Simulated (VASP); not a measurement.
# HfPbO3 (Pm-3m) in VASP: single point with PBEsol

Aim: the single point of HfPbO3 with PBEsol.

Program: VASP 6.6.1. These are calculated values, not measurements. Logs are shortened: lines on timing, memory, paths and dates and some standing lists are left out, and cuts for length are marked.

## (1) The cell of the first run

The structure is cubic, space group Pm-3m (No. 221). Conventional cell: a = 4.119 Å, b = 4.119 Å, c = 4.119 Å, α = 90.00°, β = 90.00°, γ = 90.00°. Within 2.7 Å of Hf (site symmetry m-3m) lie 6 O at 2.06 Å. Pb (site symmetry m-3m) has 12 O at 2.91 Å and 8 Hf at 3.57 Å within 3.8 Å. Within 2.7 Å of O (site symmetry 4/mmm) lie 2 Hf at 2.06 Å.

## (2) Single point, PBEsol

Input file INCAR:

```
ALGO = Normal
EDIFF = 1E-6
ENCUT = 520
GGA = PS
ISIF = 2
ISMEAR = 0
LASPH = T
LCHARG = F
LREAL = F
LWAVE = F
NBANDS = 29
NELM = 100
PREC = Accurate
SIGMA = 0.02
```

Input file KPOINTS:

```
k-points
0
Gamma
  12 12 12
```

Input file POSCAR:

```
HfPbO3
1.0
    4.1192472419      0.0000000000      0.0000000000
    0.0000000000      4.1192472419      0.0000000000
    0.0000000000      0.0000000000      4.1192472419
Hf Pb O
1 1 3
Direct
    0.5000000000      0.5000000000      0.5000000000
    0.0000000000      0.0000000000      0.0000000000
    0.0000000000      0.5000000000      0.5000000000
    0.5000000000      0.0000000000      0.5000000000
    0.5000000000      0.5000000000      0.0000000000
```

Potentials or basis: VASP PAW PBE potentials, release 64 (Hf_pv, Pb_d, O).

Started as:

```sh
cat potpaw_PBE.64/Hf_pv/POTCAR potpaw_PBE.64/Pb_d/POTCAR potpaw_PBE.64/O/POTCAR > POTCAR
mpirun -np 1 vasp_std > vasp.out
```

OUTCAR:

```text
EDIFF = 1E-6
   ENCUT = 520
   GGA = PS
   ISIF = 2
   ISMEAR = 0
   LASPH = T
   LREAL = F
   NELM = 100
   PREC = Accurate

 ion  position               nearest neighbor table
   1  0.500  0.500  0.500-   3 2.06   4 2.06   5 2.06   5 2.06   4 2.06   3 2.06   2 3.57   2 3.57
                             2 3.57   2 3.57   2 3.57   2 3.57   2 3.57   2 3.57
   2  0.000  0.000  0.000-   3 2.91   4 2.91   5 2.91   3 2.91   4 2.91   3 2.91   5 2.91   3 2.91
                             4 2.91   5 2.91   4 2.91   5 2.91   1 3.57   1 3.57   1 3.57   1 3.57
   3  0.000  0.500  0.500-   1 2.06   1 2.06   2 2.91   2 2.91   2 2.91   2 2.91
   4  0.500  0.000  0.500-   1 2.06   1 2.06   2 2.91   2 2.91   2 2.91   2 2.91
   5  0.500  0.500  0.000-   1 2.06   1 2.06   2 2.91   2 2.91   2 2.91   2 2.91

  LATTYP: Found a simple cubic cell.
 ALAT       =     4.1192472419

  Lattice vectors:

 A1 = (   4.1192472419,   0.0000000000,   0.0000000000)
 A2 = (   0.0000000000,   4.1192472419,   0.0000000000)
 A3 = (   0.0000000000,   0.0000000000,   4.1192472419)

Analysis of symmetry for initial positions (statically):
=====================================================================
 Subroutine PRICEL returns:
 Original cell was already a primitive cell.

 Routine SETGRP: Setting up the symmetry group for a
 simple cubic supercell.

 Subroutine GETGRP returns: Found 48 space group operations
 (whereof 48 operations were pure point group operations)
 out of a pool of 48 trial point group operations.

The static configuration has the point symmetry O_h .

Analysis of symmetry for dynamics (positions and initial velocities):
=====================================================================
 Subroutine PRICEL returns:
 Original cell was already a primitive cell.

 Routine SETGRP: Setting up the symmetry group for a
 simple cubic supercell.

 Subroutine GETGRP returns: Found 48 space group operations
 (whereof 48 operations were pure point group operations)
 out of a pool of 48 trial point group operations.

The dynamic configuration has the point symmetry O_h .

 Subroutine INISYM returns: Found 48 space group operations
 (whereof 48 operations are pure point group operations),
 and found     1 'primitive' translations

----------------------------------------------------------------------------------------

                                     Primitive cell

  volume of cell :      69.8962

  direct lattice vectors                    reciprocal lattice vectors
     4.119247242  0.000000000  0.000000000     0.242762801  0.000000000  0.000000000
     0.000000000  4.119247242  0.000000000     0.000000000  0.242762801  0.000000000
     0.000000000  0.000000000  4.119247242     0.000000000  0.000000000  0.242762801

  length of vectors
     4.119247242  4.119247242  4.119247242     0.242762801  0.242762801  0.242762801

  position of ions in fractional coordinates (direct lattice)
     0.500000000  0.500000000  0.500000000
     0.000000000  0.000000000  0.000000000
     0.000000000  0.500000000  0.500000000
     0.500000000  0.000000000  0.500000000
     0.500000000  0.500000000  0.000000000

  ion indices of the primitive-cell ions
   primitive index   ion index
                 1           1
                 2           2
                 3           3
                 4           4
                 5           5

----------------------------------------------------------------------------------------

 KPOINTS: k-points

Automatic generation of k-mesh.
 Grid dimensions read from file:
 generate k-points for:   12   12   12

 Generating k-lattice:

  Cartesian coordinates                     Fractional coordinates (reciprocal lattice)
     0.020230233  0.000000000  0.000000000     0.083333333  0.000000000  0.000000000
     0.000000000  0.020230233  0.000000000     0.000000000  0.083333333  0.000000000
     0.000000000  0.000000000  0.020230233     0.000000000  0.000000000  0.083333333

  Length of vectors
     0.020230233  0.020230233  0.020230233

  Shift w.r.t. Gamma in fractional coordinates (k-lattice)
     0.000000000  0.000000000  0.000000000

 Subroutine IBZKPT returns following result:
 ===========================================

 Found     84 irreducible k-points:

 Following reciprocal coordinates:
            Coordinates               Weight
  0.000000  0.000000  0.000000      1.000000
  0.083333  0.000000  0.000000      6.000000
  0.166667  0.000000  0.000000      6.000000
  0.250000  0.000000  0.000000      6.000000
  0.333333  0.000000  0.000000      6.000000
  0.416667  0.000000  0.000000      6.000000
[... 16 lines left out ...]
  0.333333  0.333333  0.000000     12.000000
  0.416667  0.333333  0.000000     24.000000
 [... further k-points ...]
   k-points           NKPTS =     84   k-points in BZ     NKDIM =     84   number of bands    NBANDS=     29
   number of dos      NEDOS =    301   number of ions     NIONS =      5
   total plane-waves  NPLWV =  32768
   dimension x,y,z NGX =    32 NGY =   32 NGZ =   32
   dimension x,y,z NGXF=    64 NGYF=   64 NGZF=   64
   ions per type =               1   1   3
   NGX,Y,Z   is equivalent  to a cutoff of  12.91, 12.91, 12.91 a.u.
   NGXF,Y,Z  is equivalent  to a cutoff of  25.83, 25.83, 25.83 a.u.
 SYSTEM =  unknown system
   PREC   = accura    normal or accurate (medium, high low for compatibility)
   ISTART =      0    job   : 0-new  1-cont  2-samecut
   ICHARG =      2    charge: 1-file 2-atom 10-const
   ISPIN  =      1    spin polarized calculation?
   LNONCOLLINEAR =      F non collinear calculations
   LSORBIT =      F    spin-orbit coupling
   LASPH  =      T    aspherical Exc in radial PAW
   ENCUT  =  520.0 eV  38.22 Ry    6.18 a.u.   7.66  7.66  7.66*2*pi/ulx,y,z
   NELM   =    100;   NELMIN=  2; NELMDL= -5     # of ELM steps
   EDIFF  = 0.1E-05   stopping-criterion for ELM
   LREAL  =      F    real-space projection
   EDIFFG = 0.1E-04   stopping-criterion for IOM
   NSW    =      0    number of steps for IOM
   IBRION =     -1    ionic relax: 0-MD 1-quasi-New 2-CG
   NFREE  =      0    steps in history (QN), initial steepest desc. (CG)
   ISIF   =      2    stress and relaxation
   ISYM   =      2    0-nonsym 1-usesym 2-fastsym
   POTIM  = 0.5000    time-step for ionic-motion
   TEBEG  =    0.0;   TEEND  =   0.0 temperature during run
   PSTRESS=    0.0 pullay stress
   NELECT =      42.0000    total number of electrons
   NUPDOWN=      -1.0000    fix difference up-down
   EMIN   =  10.00;   EMAX   =-10.00  energy-range for DOS
   EFERMI =   0.00;   METHOD = LEGACY
   ISMEAR =     0;   SIGMA  =   0.02  broadening in eV -4-tet -1-fermi 0-gaus
   EFERMI_NEDOS =   21; number of points for ismear=-14 and -15
   IALGO  =     38    algorithm
   IMIX   =      4    mixing-type and parameters
     AMIX     =   0.40;   BMIX     =  1.00
     AMIX_MAG =   1.60;   BMIX_MAG =  1.00
  volume/ion in A,a.u.               =      13.98        94.34
  Fermi-wavevector in a.u.,A,eV,Ry     =   1.381466  2.610591 25.966000  1.908447
  Thomas-Fermi vector in A             =   2.506247
   LORBIT       =      0    0 simple, 1 ext, 2 COOP (PROOUT), +10 PAW based schemes
   GGA     = PS    functional components
   LHFCALC =     F    Hartree Fock is set to
   AEXX    =    0.0000 exact exchange contribution
   IVDW    =     0    specifies the selected vdW correction
   LEPSILON=     F    determine dielectric tensor
   LRPA    =     F    only Hartree local field effects (RPA)
 non-spin polarized calculation
 Gauss-broadening in eV      SIGMA  =   0.02
  energy-cutoff  :      520.00
  volume of cell :       69.90
 maximum number of plane-waves:      1924
 NGX is ok and might be reduce to    32
   NGX = 15   NGY = 15   NGZ = 15

 number of electron      42.0000022 magnetization

 Free energy of the ion-electron system (eV)
  ---------------------------------------------------
  ext. energy  EPLUGINS =         0.00000000
  ---------------------------------------------------
  free energy    TOTEN  =       -43.05032576 eV

  energy without entropy =      -43.05032576  energy(sigma->0) =      -43.05032576

 E-fermi :   4.2215     XC(G=0): -11.3593

 val. band max:        4.0758248535   @ k =   0.5000   0.0000   0.0000
 cond. band min:       6.4659633451   @ k =   0.5000   0.0000   0.0000
 fundamental gap:      2.3901384916
 Fermi energy:         4.2214667180

 k-point     1 :       0.0000    0.0000    0.0000
  band No.  band energies     occupation
      1     -24.5138      2.00000
      2     -24.5138      2.00000
      3     -24.5138      2.00000
      4     -13.0339      2.00000
      5     -12.2965      2.00000
      6     -12.2965      2.00000
[... 21 lines left out ...]
     28      12.6055      0.00000
     29      12.6055      0.00000

 k-point     2 :       0.0833    0.0000    0.0000
  band No.  band energies     occupation
      1     -24.5245      2.00000
      2     -24.5135      2.00000
      3     -24.5135      2.00000
      4     -12.9992      2.00000
      5     -12.2863      2.00000
      6     -12.2654      2.00000
[... 21 lines left out ...]
     28      12.6451      0.00000
     29      12.9157      0.00000

 k-point     3 :       0.1667    0.0000    0.0000
  band No.  band energies     occupation
      1     -24.5535      2.00000
      2     -24.5126      2.00000
      3     -24.5126      2.00000
      4     -12.9106      2.00000
      5     -12.2573      2.00000
      6     -12.1720      2.00000
[... 21 lines left out ...]
     28      12.7390      0.00000
     29      13.5877      0.00000

 k-point     4 :       0.2500    0.0000    0.0000
  band No.  band energies     occupation
      1     -24.5926      2.00000
      2     -24.5115      2.00000
      3     -24.5115      2.00000
      4     -12.8070      2.00000
      5     -12.2140      2.00000
      6     -12.0279      2.00000
[... 597 lines left out ...]
     28      13.4574      0.00000
     29      15.9660      0.00000

 k-point    23 :       0.3333    0.3333    0.0000
  band No.  band energies     occupation
      1     -24.6270      2.00000
      2     -24.6260      2.00000
      3     -24.5067      2.00000
      4     -12.5562      2.00000
      5     -11.7347      2.00000
      6     -11.6912      2.00000
[... 21 lines left out ...]
     28      13.4955      0.00000
     29      15.8205      0.00000

 k-point    24 :       0.4167    0.3333    0.0000
  band No.  band energies     occupation
      1     -24.6540      2.00000
      2     -24.6254      2.00000
      3     -24.5058      2.00000
      4     -12.5568      2.00000
      5     -11.6398      2.00000
      6     -11.6020      2.00000
[... 21 lines left out ...]
     28      13.4389      0.00000
     29      16.1773      0.00000

 [... further k-points ...]

------------------------ aborting loop because EDIFF is reached ----------------------------------------

  FORCE on cell =-STRESS in cart. coord.  units (eV):
  Direction    XX          YY          ZZ          XY          YZ          ZX
  --------------------------------------------------------------------------------------
  -------------------------------------------------------------------------------------
  Total       -0.6908200     -0.6908200     -0.6908200      0.0000000     -0.0000000      0.0000000
  in kB      -15.8351400    -15.8351400    -15.8351400      0.0000000     -0.0000000      0.0000000
  external PRESSURE =     -15.8351400 kB  Pullay stress =       0.0000000 kB

 VOLUME and BASIS-vectors are now :
 -----------------------------------------------------------------------------
  energy-cutoff  :      520.00
  volume of cell :       69.90
      direct lattice vectors                 reciprocal lattice vectors
     4.119247242  0.000000000  0.000000000     0.242762801  0.000000000  0.000000000
     0.000000000  4.119247242  0.000000000     0.000000000  0.242762801  0.000000000
     0.000000000  0.000000000  4.119247242     0.000000000  0.000000000  0.242762801

 POSITION                                       TOTAL-FORCE (eV/Angst)
 -----------------------------------------------------------------------------------
      2.05962      2.05962      2.05962         0.000000      0.000000      0.000000
      0.00000      0.00000      0.00000         0.000000      0.000000      0.000000
      0.00000      2.05962      2.05962         0.000000      0.000000      0.000000
      2.05962      0.00000      2.05962         0.000000      0.000000      0.000000
      2.05962      2.05962      0.00000         0.000000      0.000000      0.000000
 -----------------------------------------------------------------------------------
    total drift:                                0.000000     -0.000000     -0.000000

  FREE ENERGIE OF THE ION-ELECTRON SYSTEM (eV)
  ---------------------------------------------------
  free  energy   TOTEN  =       -43.0503257553 eV

  energy  without entropy=      -43.0503257553  energy(sigma->0) =      -43.05032576
```

Wall time 1.8 min (1 thread of Intel Xeon Platinum 8259CL at 2.50GHz (Skylake/Cascade Lake), shared host); peak memory 0.29 GiB.

Results:

* Free energy: -43.0503 eV
* Pressure: -1.6 GPa
* Band gap on the k mesh: 2.39 eV

Caveat: the PAW data sets were made with another functional, which shifts forces and pressure a little; spin-orbit coupling is left out, which moves the levels of the heavy elements. A k mesh can miss the band edges.
